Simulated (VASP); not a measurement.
# Tl2HgGeTe4 (I-42m) in VASP: single point with r2SCAN

Aim: the single point of Tl2HgGeTe4 with r2SCAN.

All numbers are computed with VASP 6.6.1; they aren't measurements. Logs are shortened: lines on timing, memory, paths and dates and some standing lists are left out, and cuts for length are marked.

**1. The cell of the first run**

The structure is tetragonal, space group I-42m (No. 121). The conventional cell has a = 8.496 Å, b = 8.496 Å, c = 7.139 Å, α = 90.00°, β = 90.00°, γ = 90.00°. Within 4.6 Å of Tl (site symmetry 222) lie 8 Te at 3.52 to 3.71 Å and 2 Tl at 3.57 Å and 2 Ge at 4.25 Å and 2 Hg at 4.25 Å. Within 3.6 Å of Ge (site symmetry -42m) lie 4 Te at 2.62 Å and 2 Hg at 3.57 Å. Hg (site symmetry -42m) has 4 Te at 2.87 Å and 2 Ge at 3.57 Å within 3.8 Å. Te (site symmetry m) has 1 Ge at 2.62 Å and 1 Hg at 2.87 Å and 4 Tl at 3.52 to 3.71 Å within 3.8 Å.

**2. Single point, r2SCAN**

Contents of POSCAR:

```
Tl2HgGeTe4
1.0
   -4.2478849900      4.2478849900      3.5692811100
    4.2478849900     -4.2478849900      3.5692811100
    4.2478849900      4.2478849900     -3.5692811100
Tl Ge Hg Te
2 1 1 4
Direct
    0.5000000000      0.0000000000      0.5000000000
    0.0000000000      0.5000000000      0.5000000000
    0.0000000000      0.0000000000      0.0000000000
    0.5000000000      0.5000000000      0.0000000000
    0.3960248771      0.3960248771      0.3464618194
    0.6039751229      0.9504369423      0.0000000000
    0.0495630577      0.0495630577      0.6535381806
    0.9504369423      0.6039751229      0.0000000000
```

Contents of INCAR.step1:

```
SYSTEM = Tl2HgGeTe4
PREC = Accurate
ENCUT = 520
ISMEAR = -1
SIGMA = 0.02
LREAL = .FALSE.
LASPH = .TRUE.
NELM = 100
NBANDS = 48
GGA = PE
ALGO = Normal
EDIFF = 1E-4
LWAVE = .TRUE.
LCHARG = .FALSE.
```

Contents of INCAR.step2:

```
SYSTEM = Tl2HgGeTe4
PREC = Accurate
ENCUT = 520
EDIFF = 1E-6
ISMEAR = -1
SIGMA = 0.02
LREAL = .FALSE.
LASPH = .TRUE.
NELM = 100
ALGO = Normal
ISIF = 2
LWAVE = .FALSE.
LCHARG = .TRUE.
METAGGA = R2SCAN
LMIXTAU = .TRUE.
LELF = .TRUE.
LVHAR = .TRUE.
NBANDS = 48
ISTART = 1
```

Contents of KPOINTS:

```
Automatic mesh
0
G
  6 6 6
  0 0 0
```

Potentials or basis: VASP PAW PBE potentials, release 64 (Tl_d, Ge_d, Hg, Te).

On the command line:

```console
cat potpaw_PBE.64/Tl_d/POTCAR potpaw_PBE.64/Ge_d/POTCAR potpaw_PBE.64/Hg/POTCAR potpaw_PBE.64/Te/POTCAR > POTCAR
cp INCAR.step1 INCAR
mpirun -np 1 vasp_std > vasp.out
cp INCAR.step2 INCAR
mpirun -np 1 vasp_std > vasp.out
```

OUTCAR:

```text
SYSTEM = Tl2HgGeTe4
   PREC = Accurate
   ENCUT = 520
   EDIFF = 1E-6
   ISMEAR = -1
   LREAL = .FALSE.
   LASPH = .TRUE.
   NELM = 100
   ISIF = 2
   METAGGA = R2SCAN
   ISTART = 1

 ion  position               nearest neighbor table
   1  0.500  0.000  0.500-   7 3.52   5 3.52   6 3.52   8 3.52   2 3.57   2 3.57   6 3.71   5 3.71
                             8 3.71   7 3.71
   2  0.000  0.500  0.500-   7 3.52   5 3.52   8 3.52   6 3.52   1 3.57   1 3.57   8 3.71   7 3.71
                             5 3.71   6 3.71
   3  0.000  0.000  0.000-   5 2.62   7 2.62   6 2.62   8 2.62
   4  0.500  0.500  0.000-   5 2.87   6 2.87   8 2.87   7 2.87
   5  0.396  0.396  0.346-   3 2.62   4 2.87   1 3.52   2 3.52   2 3.71   1 3.71
   6  0.604  0.950  0.000-   3 2.62   4 2.87   2 3.52   1 3.52   1 3.71   2 3.71
   7  0.050  0.050  0.654-   3 2.62   4 2.87   2 3.52   1 3.52   1 3.71   2 3.71
   8  0.950  0.604  0.000-   3 2.62   4 2.87   1 3.52   2 3.52   2 3.71   1 3.71

  LATTYP: Found a body centered tetragonal cell.
 ALAT       =     8.4957699800
 C/A-ratio  =     0.8402489988

  Lattice vectors:

 A1 = (  -4.2478849900,   4.2478849900,   3.5692811100)
 A2 = (   4.2478849900,  -4.2478849900,   3.5692811100)
 A3 = (   4.2478849900,   4.2478849900,  -3.5692811100)

Analysis of symmetry for initial positions (statically):
=====================================================================
 Subroutine PRICEL returns:
 Original cell was already a primitive cell.

 Routine SETGRP: Setting up the symmetry group for a
 body centered tetragonal supercell.

 Subroutine GETGRP returns: Found  8 space group operations
 (whereof  8 operations were pure point group operations)
 out of a pool of 16 trial point group operations.

The static configuration has the point symmetry D_2d.

Analysis of symmetry for dynamics (positions and initial velocities):
=====================================================================
 Subroutine PRICEL returns:
 Original cell was already a primitive cell.

 Routine SETGRP: Setting up the symmetry group for a
 body centered tetragonal supercell.

 Subroutine GETGRP returns: Found  8 space group operations
 (whereof  8 operations were pure point group operations)
 out of a pool of 16 trial point group operations.

The dynamic configuration has the point symmetry D_2d.

 Subroutine INISYM returns: Found  8 space group operations
 (whereof  8 operations are pure point group operations),
 and found     1 'primitive' translations

----------------------------------------------------------------------------------------

                                     Primitive cell

  volume of cell :     257.6240

  direct lattice vectors                    reciprocal lattice vectors
    -4.247884990  4.247884990  3.569281110     0.000000000  0.117705635  0.140084231
     4.247884990 -4.247884990  3.569281110     0.117705635  0.000000000  0.140084231
     4.247884990  4.247884990 -3.569281110     0.117705635  0.117705635  0.000000000

  length of vectors
     6.987762261  6.987762261  6.987762261     0.182970512  0.182970512  0.166460905

  position of ions in fractional coordinates (direct lattice)
     0.500000000  0.000000000  0.500000000
     0.000000000  0.500000000  0.500000000
     0.000000000  0.000000000  0.000000000
     0.500000000  0.500000000  0.000000000
     0.396024877  0.396024877  0.346461819
     0.603975123  0.950436942  0.000000000
     0.049563058  0.049563058  0.653538181
     0.950436942  0.603975123  0.000000000

  ion indices of the primitive-cell ions
   primitive index   ion index
                 1           1
                 2           2
                 3           3
                 4           4
                 5           5
                 6           6
                 7           7
                 8           8

----------------------------------------------------------------------------------------

 KPOINTS: Automatic mesh

Automatic generation of k-mesh.
 Grid dimensions read from file:
 generate k-points for:    6    6    6

 Generating k-lattice:

  Cartesian coordinates                     Fractional coordinates (reciprocal lattice)
     0.000000000  0.019617606  0.023347372     0.166666667  0.000000000  0.000000000
     0.019617606  0.000000000  0.023347372     0.000000000  0.166666667  0.000000000
     0.019617606  0.019617606  0.000000000     0.000000000  0.000000000  0.166666667

  Length of vectors
     0.030495085  0.030495085  0.027743484

  Shift w.r.t. Gamma in fractional coordinates (k-lattice)
     0.000000000  0.000000000  0.000000000

 Subroutine IBZKPT returns following result:
 ===========================================

 Found     30 irreducible k-points:

 Following reciprocal coordinates:
            Coordinates               Weight
  0.000000  0.000000  0.000000      1.000000
  0.166667 -0.000000  0.000000      8.000000
  0.333333  0.000000 -0.000000      8.000000
  0.500000  0.000000 -0.000000      4.000000
  0.166667  0.166667  0.000000      8.000000
  0.333333  0.166667 -0.000000     16.000000
[... 16 lines left out ...]
 -0.333333 -0.333333  0.166667      8.000000
 -0.166667 -0.333333  0.166667      8.000000
 [... further k-points ...]
   k-points           NKPTS =     30   k-points in BZ     NKDIM =     30   number of bands    NBANDS=     48
   number of dos      NEDOS =    301   number of ions     NIONS =      8
   total plane-waves  NPLWV = 157464
   dimension x,y,z NGX =    54 NGY =   54 NGZ =   54
   dimension x,y,z NGXF=   108 NGYF=  108 NGZF=  108
   ions per type =               2   1   1   4
   NGX,Y,Z   is equivalent  to a cutoff of  12.85, 12.85, 12.85 a.u.
   NGXF,Y,Z  is equivalent  to a cutoff of  25.69, 25.69, 25.69 a.u.
 SYSTEM =  Tl2HgGeTe4
   PREC   = accura    normal or accurate (medium, high low for compatibility)
   ISTART =      1    job   : 0-new  1-cont  2-samecut
   ICHARG =      0    charge: 1-file 2-atom 10-const
   ISPIN  =      1    spin polarized calculation?
   LNONCOLLINEAR =      F non collinear calculations
   LSORBIT =      F    spin-orbit coupling
   LASPH  =      T    aspherical Exc in radial PAW
   ENCUT  =  520.0 eV  38.22 Ry    6.18 a.u.  12.99 12.99 12.99*2*pi/ulx,y,z
   NELM   =    100;   NELMIN=  2; NELMDL=  0     # of ELM steps
   EDIFF  = 0.1E-05   stopping-criterion for ELM
   LREAL  =      F    real-space projection
[... 7 lines left out ...]
   TEBEG  =    0.0;   TEEND  =   0.0 temperature during run
   PSTRESS=    0.0 pullay stress
   NELECT =      76.0000    total number of electrons
   NUPDOWN=      -1.0000    fix difference up-down
   EMIN   =  10.00;   EMAX   =-10.00  energy-range for DOS
   EFERMI =   0.00;   METHOD = LEGACY
   ISMEAR =    -1;   SIGMA  =   0.02  broadening in eV -4-tet -1-fermi 0-gaus
   EFERMI_NEDOS =   21; number of points for ismear=-14 and -15
   IALGO  =     38    algorithm
   IMIX   =      4    mixing-type and parameters
     AMIX     =   0.40;   BMIX     =  1.00
     AMIX_MAG =   1.60;   BMIX_MAG =  1.00
  volume/ion in A,a.u.               =      32.20       217.32
  Fermi-wavevector in a.u.,A,eV,Ry     =   1.089810  2.059441 16.159434  1.187685
  Thomas-Fermi vector in A             =   2.226021
   LORBIT       =      0    0 simple, 1 ext, 2 COOP (PROOUT), +10 PAW based schemes
   METAGGA = R2SCAN    functional components
   LHFCALC =     F    Hartree Fock is set to
   AEXX    =    0.0000 exact exchange contribution
   IVDW    =     0    specifies the selected vdW correction
   LEPSILON=     F    determine dielectric tensor
   LRPA    =     F    only Hartree local field effects (RPA)
 non-spin polarized calculation
  energy-cutoff  :      520.00
  volume of cell :      257.62
 maximum number of plane-waves:      6998
 NGX is ok and might be reduce to    54
   NGX = 25   NGY = 25   NGZ = 25

 number of electron      75.9999981 magnetization

 Free energy of the ion-electron system (eV)
  ---------------------------------------------------
  ext. energy  EPLUGINS =         0.00000000
  ---------------------------------------------------
  free energy    TOTEN  =      -273.24207095 eV

  energy without entropy =     -273.24207059  energy(sigma->0) =     -273.24207077

 E-fermi :   4.5661     XC(G=0):  -9.7047

 val. band max:        4.3789911780   @ k =   0.5000   0.5000   0.5000
 cond. band min:       4.7809051718   @ k =   0.3333   0.3333   0.1667
 fundamental gap:      0.4019139938
 Fermi energy:         4.5660972785

 k-point     1 :       0.0000    0.0000    0.0000
  band No.  band energies     occupation
      1     -21.3867      2.00000
      2     -21.3867      2.00000
      3     -21.3768      2.00000
      4     -21.3660      2.00000
      5     -21.3541      2.00000
      6      -8.3709      2.00000
[... 40 lines left out ...]
     47       9.8780      0.00000
     48       9.8780      0.00000

 k-point     2 :       0.1667   -0.0000    0.0000
  band No.  band energies     occupation
      1     -21.3867      2.00000
      2     -21.3867      2.00000
      3     -21.3768      2.00000
      4     -21.3660      2.00000
      5     -21.3541      2.00000
      6      -8.2954      2.00000
[... 40 lines left out ...]
     47       9.6102      0.00000
     48       9.9636      0.00000

 k-point     3 :       0.3333    0.0000   -0.0000
  band No.  band energies     occupation
      1     -21.3867      2.00000
      2     -21.3867      2.00000
      3     -21.3768      2.00000
      4     -21.3660      2.00000
      5     -21.3542      2.00000
      6      -8.1135      2.00000
[... 40 lines left out ...]
     47       9.1145      0.00000
     48       9.3821      0.00000

 k-point     4 :       0.5000    0.0000   -0.0000
  band No.  band energies     occupation
      1     -21.3867      2.00000
      2     -21.3867      2.00000
      3     -21.3768      2.00000
      4     -21.3660      2.00000
      5     -21.3542      2.00000
      6      -7.9969      2.00000
[... 958 lines left out ...]
     47       8.9674      0.00000
     48       9.2931      0.00000

 k-point    23 :      -0.3333   -0.3333    0.1667
  band No.  band energies     occupation
      1     -21.3867      2.00000
      2     -21.3867      2.00000
      3     -21.3768      2.00000
      4     -21.3660      2.00000
      5     -21.3542      2.00000
      6      -7.9547      2.00000
[... 40 lines left out ...]
     47       8.7950      0.00000
     48       9.1584      0.00000

 k-point    24 :      -0.1667   -0.3333    0.1667
  band No.  band energies     occupation
      1     -21.3867      2.00000
      2     -21.3867      2.00000
      3     -21.3768      2.00000
      4     -21.3660      2.00000
      5     -21.3542      2.00000
      6      -8.0220      2.00000
[... 40 lines left out ...]
     47       8.7669      0.00000
     48       9.5466      0.00000

 [... further k-points ...]
[... 5 lines left out ...]
  --------------------------------------------------------------------------------------
  -------------------------------------------------------------------------------------
  Total        0.8103730      0.8103730      1.0298830      0.0000000      0.0000000      0.0000000
  in kB        5.0397535      5.0397535      6.4048984      0.0000000      0.0000000      0.0000000
  external PRESSURE =       5.4948018 kB  Pullay stress =       0.0000000 kB

 VOLUME and BASIS-vectors are now :
 -----------------------------------------------------------------------------
  energy-cutoff  :      520.00
  volume of cell :      257.62
      direct lattice vectors                 reciprocal lattice vectors
    -4.247884990  4.247884990  3.569281110     0.000000000  0.117705635  0.140084231
     4.247884990 -4.247884990  3.569281110     0.117705635  0.000000000  0.140084231
     4.247884990  4.247884990 -3.569281110     0.117705635  0.117705635  0.000000000

 POSITION                                       TOTAL-FORCE (eV/Angst)
 -----------------------------------------------------------------------------------
      0.00000      4.24788      0.00000         0.000000      0.000000     -0.000000
      4.24788      0.00000      0.00000        -0.000000      0.000000     -0.000000
      0.00000      0.00000      0.00000        -0.000000     -0.000000     -0.000000
      0.00000      0.00000      3.56928        -0.000000      0.000000     -0.000000
      1.47173      1.47173      1.59043         0.013979      0.013979      0.001647
      1.47173     -1.47173      5.54813         0.013979     -0.013979     -0.001647
      2.77616      2.77616     -1.97885        -0.013979     -0.013979      0.001647
     -1.47173      1.47173      5.54813        -0.013979      0.013979     -0.001647
 -----------------------------------------------------------------------------------
    total drift:                               -0.000156     -0.000156     -0.000173

  FREE ENERGIE OF THE ION-ELECTRON SYSTEM (eV)
  ---------------------------------------------------
  free  energy   TOTEN  =      -273.2420709488 eV

  energy  without entropy=     -273.2420705942  energy(sigma->0) =     -273.24207077
```

Run time: 49 min. Hardware: 1 thread of Intel Xeon 8259CL, shared host; peak memory 0.7 GiB.

What came out:

```
Free energy            : -273.2421 eV
Pressure               : 0.5 GPa
Largest force          : 0.020 eV/Å
Band gap on the k mesh : 0.40 eV (least direct gap 0.85 eV)
```

Forces in eV/Å, atoms in the order of the input:
```
Tl   0.000  0.000  0.000
Tl   0.000  0.000  0.000
Ge   0.000  0.000  0.000
Hg   0.000  0.000  0.000
Te   0.014  0.014  0.002
Te   0.014 -0.014 -0.002
Te  -0.014 -0.014  0.002
Te  -0.014  0.014 -0.002
```

Stress tensor (GPa, compression positive):
```
0.50 0.00 0.00
0.00 0.50 0.00
0.00 0.00 0.64
```

Caveat: the PAW data sets were made with another functional, which shifts forces and pressure a little; spin-orbit coupling is left out, which moves the levels of the heavy elements. A k mesh can miss the band edges.
